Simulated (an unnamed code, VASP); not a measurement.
# CsBr in two plane-wave programs

Wanted: the spread between two codes on one cell, functional and k mesh. The cell is taken from a series of runs on this material, whose earlier steps may have relaxed, scaled, displaced or heated it; both programs get it as it stands.

Method: plane waves, with VASP 6.6.1 beside it; PBEsol with D3(BJ), in the unnamed code.

## 1. Set-up

The structure is cubic, space group Pm-3m (No. 221). The conventional cell has a = 4.326 Å, b = 4.326 Å, c = 4.326 Å, α = 90.00°, β = 90.00°, γ = 90.00°. Cs has 8 Br at 3.75 Å nearest. Nearest to Br lie 8 Cs at 3.75 Å. Farther neighbours and most contacts between anions are not listed.

As a file:

```xyz
2
Lattice="4.3256 0.0000 0.0000 0.0000 4.3256 0.0000 0.0000 0.0000 4.3256" Properties=species:S:1:pos:R:3 pbc="T T T"
Cs    0.0000    0.0000    0.0000
Br    2.1628    2.1628    2.1628
```

## 2. VASP: relaxation of cell and atoms, PBEsol with D3(BJ)

The relaxed volume is the usual yardstick between codes: in a stiff, nearly cubic crystal its relative difference is about their pressure difference at one cell divided by the bulk modulus.

Lines of VASP's logs that name or quote its potential files are left out.

INCAR reads:

```
SYSTEM = CsBr
PREC     = Accurate       ! precision mode
ENCUT    = 600            ! plane-wave cutoff, eV
EDIFF    = 1E-7           ! SCF threshold, eV
ISMEAR   = 0              ! smearing method
SIGMA    = 0.02           ! smearing width, eV
LREAL    = .False.        ! projectors in reciprocal space
LASPH    = .True.         ! aspherical terms in the spheres
NELM     = 60             ! most SCF steps
ALGO     = Normal         ! electronic algorithm
ISIF     = 3              ! what is computed and relaxed
LWAVE    = .False.        ! write WAVECAR
LCHARG   = .False.        ! write CHGCAR
GGA      = PS             ! functional
IVDW     = 12             ! dispersion correction
IBRION   = 2              ! ionic algorithm
NSW      = 80             ! ionic steps
EDIFFG   = -0.005         ! ionic threshold
```

POSCAR reads:

```
CsBr
1.0
    4.3256222200      0.0000000000      0.0000000000
    0.0000000000      4.3256222200      0.0000000000
    0.0000000000      0.0000000000      4.3256222200
Cs Br
1 1
Direct
    0.0000000000      0.0000000000      0.0000000000
    0.5000000000      0.5000000000      0.5000000000
```

KPOINTS reads:

```
Automatic mesh
0
Gamma
  6 6 6
  0 0 0
```

PAW data sets: Cs_sv and Br (PBE family, release 64).

Launch:

```bash
> mpirun -np 1 vasp_std > vasp.out
```

Numbers of over 12 decimals in the logs are rounded to 6 here.

Output:

```text
[banner, memory and clock lines left out]
POSCAR found type information on POSCAR CsBr
 POSCAR found :  2 types and       2 ions
|                                                                             |
|                                                                             |
|     You enforced a specific xc type in the INCAR file but a different       |
|     [... a line on the potential file left out ...]
|     I HOPE YOU KNOW WHAT YOU ARE DOING!                                     |
|                                                                             |

 LDA part: xc-table for (Slater+PW92), standard interpolation
 POSCAR, INCAR and KPOINTS ok, starting setup
 FFT: planning ... GRIDC
 FFT: planning ... GRID_SOFT
 FFT: planning ... GRID
 WAVECAR not read
 entering main loop
N       E                     dE             d eps       ncg     rms          rms(c)
DAV:   1     0.995028170261E+02    0.99503E+02   -0.71520E+03   480   0.125E+03
DAV:   2     0.959057183007E+00   -0.98544E+02   -0.91837E+02   736   0.187E+02
DAV:   3    -0.651144162890E+01   -0.74705E+01   -0.74440E+01   608   0.582E+01
DAV:   4    -0.658954379778E+01   -0.78102E-01   -0.78072E-01   552   0.698E+00
DAV:   5    -0.659019302927E+01   -0.64923E-03   -0.64892E-03   588   0.631E-01    0.168E+00
DAV:   6    -0.637305008054E+01    0.21714E+00   -0.32940E-01   536   0.292E+00    0.959E-01
DAV:   7    -0.633580478003E+01    0.37245E-01   -0.15496E-01   596   0.203E+00    0.520E-01
DAV:   8    -0.633691292535E+01   -0.11081E-02   -0.10970E-02   560   0.725E-01    0.890E-02
DAV:   9    -0.633721376560E+01   -0.30084E-03   -0.19139E-03   596   0.263E-01    0.671E-02
DAV:  10    -0.633722738293E+01   -0.13617E-04   -0.13195E-04   568   0.882E-02    0.125E-02
DAV:  11    -0.633723235451E+01   -0.49716E-05   -0.40073E-05   576   0.365E-02    0.518E-03
DAV:  12    -0.633723188655E+01    0.46796E-06   -0.80659E-06   584   0.174E-02    0.130E-03
DAV:  13    -0.633723187357E+01    0.12981E-07   -0.25667E-07   524   0.385E-03
   1 F= -.68008514E+01 E0= -.68008514E+01  d E =-.680085E+01
[...]
2 F= -.68423943E+01 E0= -.68423943E+01  d E =-.415429E-01
[...]
3 F= -.68559071E+01 E0= -.68559071E+01  d E =-.550557E-01
       N       E                     dE             d eps       ncg     rms          rms(c)
DAV:   1    -0.633283977393E+01   -0.83285E-04   -0.62766E-02   488   0.163E+00    0.261E-01
DAV:   2    -0.633018665383E+01    0.26531E-02   -0.37551E-03   496   0.371E-01    0.107E-01
DAV:   3    -0.632955771603E+01    0.62894E-03   -0.19680E-03   484   0.266E-01    0.435E-02
DAV:   4    -0.632954902059E+01    0.86954E-05   -0.55425E-05   500   0.498E-02    0.140E-02
DAV:   5    -0.632954927850E+01   -0.25791E-06   -0.62670E-06   560   0.164E-02    0.709E-03
DAV:   6    -0.632954969006E+01   -0.41155E-06   -0.42118E-07   512   0.455E-03    0.161E-03
DAV:   7    -0.632954972221E+01   -0.32159E-07   -0.36873E-08   260   0.119E-03
   4 F= -.68560301E+01 E0= -.68560301E+01  d E =-.551787E-01
[... lines that VASP prints between these steps are left out, but for these:]
 ZBRENT: extrapolating
 reached required accuracy - stopping structural energy minimisation
```

OUTCAR, selected parts (step 2):

```text
 ion  position               nearest neighbor table
   1  0.000  0.000  0.000-
   2  0.500  0.500  0.500-

----------------------------------------------------------------------------------------

  volume of cell :      80.9368

  direct lattice vectors                    reciprocal lattice vectors
     4.325622220  0.000000000  0.000000000     0.231180614  0.000000000  0.000000000
     0.000000000  4.325622220  0.000000000     0.000000000  0.231180614  0.000000000
     0.000000000  0.000000000  4.325622220     0.000000000  0.000000000  0.231180614

 Following reciprocal coordinates:
            Coordinates               Weight
  0.000000  0.000000  0.000000      1.000000
  0.166667  0.000000  0.000000      6.000000
  0.333333  0.000000  0.000000      6.000000
  0.500000  0.000000  0.000000      3.000000
  0.166667  0.166667  0.000000     12.000000
  0.333333  0.166667  0.000000     24.000000
  0.500000  0.166667  0.000000     12.000000
  0.333333  0.333333  0.000000     12.000000
  0.500000  0.333333  0.000000     12.000000
  0.500000  0.500000  0.000000      3.000000
  0.166667  0.166667  0.166667      8.000000
  0.333333  0.166667  0.166667     24.000000
  0.500000  0.166667  0.166667     12.000000
  0.333333  0.333333  0.166667     24.000000
  0.500000  0.333333  0.166667     24.000000
  0.500000  0.500000  0.166667      6.000000
  0.333333  0.333333  0.333333      8.000000
  0.500000  0.333333  0.333333     12.000000
  0.500000  0.500000  0.333333      6.000000
  0.500000  0.500000  0.500000      1.000000
[...]
1     -19.5222      2.00000
      2     -12.4355      2.00000
      3      -6.3110      2.00000
      4      -6.1204      2.00000
      5      -6.0202      2.00000
      6      -0.5894      2.00000
      7      -0.1044      2.00000
      8      -0.0036      2.00000
      9       5.3646      0.00000
     10       5.8980      0.00000
     11       5.9443      0.00000
     12       8.7050      0.00000

 k-point     6 :       0.3333    0.1667    0.0000
  band No.  band energies     occupation
      1     -19.4823      2.00000
      2     -12.4355      2.00000
      3      -6.5291      2.00000
      4      -6.1802      2.00000
      5      -5.9488      2.00000
      6      -1.0322      2.00000
      7      -0.2415      2.00000
      8      -0.0930      2.00000
      9       5.8251      0.00000
     10       6.6435      0.00000
     11       7.3278      0.00000
     12       8.4096      0.00000

 k-point     7 :       0.5000    0.1667    0.0000
  band No.  band energies     occupation
      1     -19.4621      2.00000
      2     -12.4371      2.00000
      3      -6.6283      2.00000
      4      -6.2092      2.00000
      5      -5.9119      2.00000
      6      -1.2251      2.00000
      7      -0.3080      2.00000
      8      -0.1417      2.00000
      9       6.0729      0.00000
     10       7.0791      0.00000
     11       7.7668      0.00000
     12       8.6469      0.00000

 k-point     8 :       0.3333    0.3333    0.0000
  band No.  band energies     occupation
      1     -19.4463      2.00000
      2     -12.3797      2.00000
      3      -6.7069      2.00000
      4      -6.5264      2.00000
      5      -5.8940      2.00000
      6      -0.8280      2.00000
      7      -0.3986      2.00000
      8      -0.0363      2.00000
      9       5.7282      0.00000
     10       6.2209      0.00000
     11       7.6967      0.00000
     12       8.4495      0.00000

------------------------ aborting loop because EDIFF is reached ----------------------------------------

 Edisp (eV)   -0.52648

 E8    (eV) :    -0.3855

  FORCE on cell =-STRESS in cart. coord.  units (eV):
  Direction    XX          YY          ZZ          XY          YZ          ZX
  --------------------------------------------------------------------------------------
  augment   -20.44031   -20.44031   -20.44031    -0.00000     0.00000     0.00000
  -------------------------------------------------------------------------------------
  Total       0.00676     0.00676     0.00676     0.00000     0.00000    -0.00000
  in kB       0.15106     0.15106     0.15106     0.00000     0.00000    -0.00000
  external pressure =        0.15 kB  Pullay stress =        0.00 kB

 VOLUME and BASIS-vectors are now :
 -----------------------------------------------------------------------------
  energy-cutoff  :      600.00
  volume of cell :       71.71
      direct lattice vectors                 reciprocal lattice vectors
     4.154588967  0.000000000 -0.000000000     0.240697698  0.000000000 -0.000000000
    -0.000000000  4.154588967  0.000000000    -0.000000000  0.240697698  0.000000000
     0.000000000 -0.000000000  4.154588967     0.000000000 -0.000000000  0.240697698

 POSITION                                       TOTAL-FORCE (eV/Angst)
 -----------------------------------------------------------------------------------
      0.00000      0.00000      0.00000         0.000000      0.000000      0.000000
      2.07729      2.07729      2.07729        -0.000000     -0.000000      0.000000
 -----------------------------------------------------------------------------------
    total drift:                                0.000000      0.000000      0.000000

  FREE ENERGIE OF THE ION-ELECTRON SYSTEM (eV)
  ---------------------------------------------------
  free  energy   TOTEN  =        -6.8560301424 eV

  energy  without entropy=       -6.8560301424  energy(sigma->0) =       -6.85603014

 reached required accuracy - stopping structural energy minimisation

[... 12 further parts left out ...]
```

## 3. The unnamed code: relaxation of cell and atoms, PBEsol with D3(BJ)

The unnamed code runs on its default PAW (the set named soft_2) files.

The same cell, functional, mesh and smearing now go to the unnamed code, which takes its cutoff from its data sets.

input.yaml reads:

```yaml
crystal:
  lattice:
    - [4.32562222, 0.0, 0.0]
    - [0.0, 4.32562222, 0.0]
    - [0.0, 0.0, 4.32562222]
  atoms:
    - { symbol: Cs, position: [0.0, 0.0, 0.0] }
    - { symbol: Br, position: [0.5, 0.5, 0.5] }
kpoints:
  mp_grid: { grid: [6, 6, 6] }
hamiltonian:
  xc: pbesol
  dispersion: d3bj
scf:
  occupations: { method: gaussian, width: 0.02 }
output:
  forces: true
  stress: true
  eigenvalues: true
relax:
  adjacent_minimum: "off"
  f_tol: 0.005
  max_steps: 60
  cell: { stress_tol: 0.03 }
```

Launch:

```bash
> dft run input.yaml --threads 4 --pin off --max-ram 8192MiB --backend cpu --events-out ev --progress --plain --runs-dir out
```

Output:

```text
Engine: dft, x86_64-unknown-linux-gnu
Pseudopotentials: kind: paw
Pseudopotential: Cs, paw, valence charge 9, recommended cutoff 420 eV (normal), Cs.paw
Pseudopotential: Br, paw, valence charge 7, recommended cutoff 420 eV (normal), Br.paw
Functional definition: PBEsol
  exchange = pbesol_x
  correlation = pbesol_c
Crystal: 2 atoms, lattice volume = 80.937 Å³
Basis set: ecut = 420 eV, 1575 PW (Γ), exchange–correlation on 60×60×60 points (8 copies of the dense FFT grid, shifted against one another)
Bands: 12, of which v1, the nominal top of the filled ones, is band 8 counted from 1 (7 counted from 0)
Symmetry: 48 space group operations
Space group: Pm-3m (ITA 221), of the structure as read, at distance tolerance 4.3e-5 Å
k-points: 20 of 216
Non-local potential: Cs, projectors of the file, l = 0: 3, l = 1: 2, l = 2: 2, l = 3: 2
Non-local potential: Br, projectors of the file, l = 0: 2, l = 1: 2, l = 2: 2
PAW form: soft (Blöchl's): semilocal exchange-correlation on the pseudo side does not see the compensation charge
PAW frozen core: Cs, regenerated for the run's functional, and the local potential with it (the file was generated under x = pbe(κ = 0.804, μ = 0.219515), c = pbe(β = 0.066725))
PAW frozen core: Br, regenerated for the run's functional, and the local potential with it (the file was generated under x = pbe(κ = 0.804, μ = 0.219515), c = pbe(β = 0.066725))
PAW one-centre angular grid: Cs, 194 points (default); XC on 64 Gauss nodes
PAW one-centre angular grid: Br, 110 points (default); XC on 64 Gauss nodes
Initial density: superposition of atomic densities (neutral atoms: chi_scale 0, normalization atom), corrected by the library's trained network
Initial wavefunctions: pseudopotential atomic-orbital guess
Functional: x = pbesol(κ = 0.804, μ = 0.123457), c = pbesol(β = 0.046)
SCF iter   1: F=—  HF=-8326.282672 eV  |F-HF|=—  |Δ(HF+E_count)|=         —  Δρ=1.74e-3  dr2=4.23e-3  ethr=1.77e-3  ⟨swp⟩=8.1  Hψ=1747  notcnv=0
preconditioner: auto → Resta (q_TF=auto, 2.082 Å⁻¹)  ε∞=2.8  [insulator: Δε(μ)=4.203 eV  Ē_g=11.573 eV  σ=0.020 eV  W_gap=1.00  n_scr=18 (ndim 8)  ℏωp=15.4 eV  f_vac=0.000  D(μ)=0.00/eV (n_scr^D=0)  ε∞_Penn≈2.8]
SCF iter   2: F=—  HF=-8326.282542 eV  |F-HF|=—  |Δ(HF+E_count)|=   1.30e-4  Δρ=9.16e-4  dr2=9.64e-4  ethr=2.64e-5  ⟨swp⟩=2.5  Hψ=609  notcnv=0
SCF iter   3: F=—  HF=-8326.282795 eV  |F-HF|=—  |Δ(HF+E_count)|=   2.53e-4  Δρ=1.99e-4  dr2=2.99e-5  ethr=6.03e-6  ⟨swp⟩=2.0  Hψ=403  notcnv=0
SCF iter   4: F=—  HF=-8326.282843 eV  |F-HF|=—  |Δ(HF+E_count)|=   4.77e-5  Δρ=3.23e-5  dr2=1.13e-6  ethr=1.87e-7  ⟨swp⟩=2.1  Hψ=379  notcnv=0
iter 5 did not close the SCF: its close was put off for the readings that it lacked (scf_convergence_deferred on its scf_iter line)
SCF iter   5: F=-8326.282844 eV  HF=-8326.282844 eV  |F-HF|=5.27e-8  |Δ(HF+E_count)|=   5.37e-7  Δρ=7.04e-6  dr2=3.53e-8  ethr=7.08e-9  ⟨swp⟩=2.0  Hψ=385  notcnv=0
SCF iter   6: F=-8326.282844 eV  HF=-8326.282844 eV  |F-HF|=8.55e-10  |Δ(HF+E_count)|=   6.34e-8  Δρ=9.12e-7  dr2=8.16e-10  ethr=2.21e-10  ⟨swp⟩=3.3  Hψ=1061  notcnv=0
the search or the solves at the SCF's close seem to have found levels that the self-consistency loop had missed (the run counts 1). By its estimate they hold under 1e-12 electrons; where the run keeps them, the occupations were computed again with them
SCF 1 converged in 6 iterations: F = -8326.282844 eV  dr2 = 8.16e-10
  greatest PAW one-centre occupation: 0.926 electrons in one spin orbital (limit 2), on the Cs atom at site 0 (counted from 0), in its partial waves of l = 0
relax step   1: F+E_penalty+E_count = -8326.28284366 eV  Δ(F+E_penalty+E_count) = +0.000e0 eV  max|allowed force component| = 5.941e-30 eV/Å  Δτ_max = 0.0000 Å  P = -1.745 GPa  Ω = 80.937 Å³  (6 SCF iters, dr2 threshold 1.00e-7 eV, accepted)
[...]
relax step   3: F+E_penalty+E_count = -8326.33927355 eV  Δ(F+E_penalty+E_count) = -2.134e-2 eV  max|allowed force component| = 5.588e-31 eV/Å  Δτ_max = 0.0000 Å  P = +0.570 GPa  Ω = 69.480 Å³  energy of the carried Pulay correction = +4.544e-4 eV  (5 SCF iters, dr2 threshold 2.00e-7 eV, accepted)
[...]
relax step   4: F+E_penalty+E_count = -8326.34240174 eV  Δ(F+E_penalty+E_count) = -3.128e-3 eV  max|allowed force component| = 3.681e-30 eV/Å  Δτ_max = 0.0000 Å  P = -0.093 GPa  Ω = 71.750 Å³  energy of the carried Pulay correction = +3.589e-4 eV  (5 SCF iters, dr2 threshold 2.00e-7 eV, accepted)
[...]
relax step   5: F+E_penalty+E_count = -8326.34251695 eV  Δ(F+E_penalty+E_count) = -1.152e-4 eV  max|allowed force component| = 3.690e-30 eV/Å  Δτ_max = 0.0000 Å  P = -0.005 GPa  Ω = 71.422 Å³  energy of the carried Pulay correction = +3.726e-4 eV  (4 SCF iters, dr2 threshold 2.18e-8 eV, accepted)
[...]
relax step   6: F+E_penalty+E_count = -8326.34206379 eV  Δ(F+E_penalty+E_count) = +4.532e-4 eV  max|allowed force component| = 1.068e-30 eV/Å  Δτ_max = 0.0000 Å  P = -0.003 GPa  Ω = 71.422 Å³  stress off target by 2.95e-3 GPa  SCF on the basis re-selected at this cell (its energy is not comparable with the rows above)  (6 SCF iters)
basis re-selected at this cell: Δ(F+E_penalty+E_count) = +4.532e-4 eV, ΔP = +0.002 GPa vs the last step (what re-selecting the basis moved, of the pressure what is left beyond the Pulay correction that the steps carried, after the strain that the cell walked since its last selection, with what the two solves' SCF thresholds leave and, on support functions, any second-order correction that the steps lacked; it is no m [...]
SCF converged after 6 iterations
Free energy (F): -8326.342064 eV
Harris-Foulkes:  -8326.342064 eV  (|F-HF|=0.00e0)
Internal energy: -8326.342064 eV  (E = F + TS)
E sigma→0 (E₀):  -8326.342064 eV
Fermi energy:    6.199678 eV
--- Per-component energies (eV) ---
  E_band       = -44.660369
  E_kinetic    = 277.922655
  E_local      = -377.379792  (includes V_loc(G=0)·N_el)
  E_nonlocal   = 101.816152
  E_hartree    = 109.352765
  E_xc         = -436.021656
  E_vxc        = -232.367406  (∫ρ·V_xc dr)
  E_paw        = -7186.329163  (= ΣΔE_a)
  E_vpaw       = -33.357504  (= ΣTr[D̂ρ^β])
  E_aug_tail   = -0.000001  (compensation charges beyond the density's cutoff)
  E_ewald      = -815.410512
  E_disp       = -0.528943  (pairwise vdW)
  E_core_change = 0.236430  (= ΣΔE_core)
  E_smearing   = -0.000000  (= −TS)
  E_closure    = -0.000000  (closes the sum)
  Σ components = -8326.342064   (vs F -8326.342064, Δ=0.00e0)
--- Forces (eV/Å), atoms counted from 1 ---
  atom   1  Cs    -0.00000000     0.00000000     0.00000000
  atom   2  Br     0.00000000     0.00000000    -0.00000000
  max |Σ_I F_I| component: 2.07e-30 eV/Å
--- Stress (GPa, compression-positive) ---
       -0.002946      -0.000000      -0.000000
       -0.000000      -0.002946      -0.000000
       -0.000000      -0.000000      -0.002946
  P = ⅓ Tr σ = -0.0029 GPa (-0.029 kbar)
--- Band table (eV; the first three rows and the last of 20) ---
  k-point 0: bands = [... 4 lower, -2.3079, 3.8755, 3.8755, 3.8755, 8.5238, 8.5238, 8.5846, 13.2685]
  k-point 1: bands = [... 4 lower, -2.2690, 3.3687, 3.7997, 3.7997, 8.7186, 9.2254, 9.3364, 13.0757]
  k-point 2: bands = [... 4 lower, -2.1883, 2.5899, 3.6419, 3.6419, 9.2481, 10.7384, 10.9221, 12.6475]
  k-point 19: bands = [... 4 lower, -2.8296, 2.3817, 2.3817, 2.3817, 12.6038, 12.6038, 12.6038, 13.3671]
--- Relaxed structure (5 steps of the walk, 5 accepted, 1 SCFs on fresh bases) ---
  F+E_penalty+E_count = -8326.34206379 eV   max|allowed force component| = 1.068e-30 eV/Å   (the final SCF, on the basis selected at the relaxed cell)
  cell:  # Å, volume = 71.4221 Å³
    - [4.149006, 0, 0]
    - [0, 4.149006, 0]
    - [0, 0, 4.149006]
  atoms:
    - { symbol: Cs, position: [0, 0, 0] }
    - { symbol: Br, position: [0.5, 0.5, 0.5] }
```

Elapsed: 1.6 s, on 4 threads of Intel Xeon 6975P-C (Granite Rapids), shared host; peak memory 0.45 GiB.

## 4. Differences

Known differences besides the potentials themselves: the cutoff is 420 eV in the unnamed code and 600 eV in VASP; the unnamed code makes its cores anew for this functional, VASP keeps those of its PBE data sets; the unnamed code adds a Pulay correction to the stress that steers its cell, VASP none. Total energies have different zeros and are not compared.

Both answers:

| quantity | unnamed code | VASP | difference |
| --- | --- | --- | --- |
| volume (Å³) | 71.42 | 71.71 | -0.40 % |
| edge a after relaxation, in the typed setting (Å) | 4.149 | 4.155 | -0.13 % |

## 5. Results

* difference in volume (relaxation of cell and atoms, PBEsol with D3(BJ)): -0.40 %

The difference in volume is -0.40 % (relaxation of cell and atoms, PBEsol with D3(BJ)), within the 1.2 % picked in this series as the mark of a large difference, as far as the stopping tolerances let one tell. Such differences can come from data sets, numerical settings and the points named under the comparisons, not from the functional's error against experiment.

[Lines on the potential files, build, host, timing and source positions are cut from VASP's logs without a mark.]

[Logs are printed without paths, hosts, clocks, repeated set-up lines and the standing remarks that a program may print on its own settings, such as how far it seeks lower states.]

[Hosts, paths, dates, database ids (printed as entryN), source tags and the programs' standing remarks are cut or masked in the printed files.]

[VASP runs that did not converge can be left out without a line of their own.]
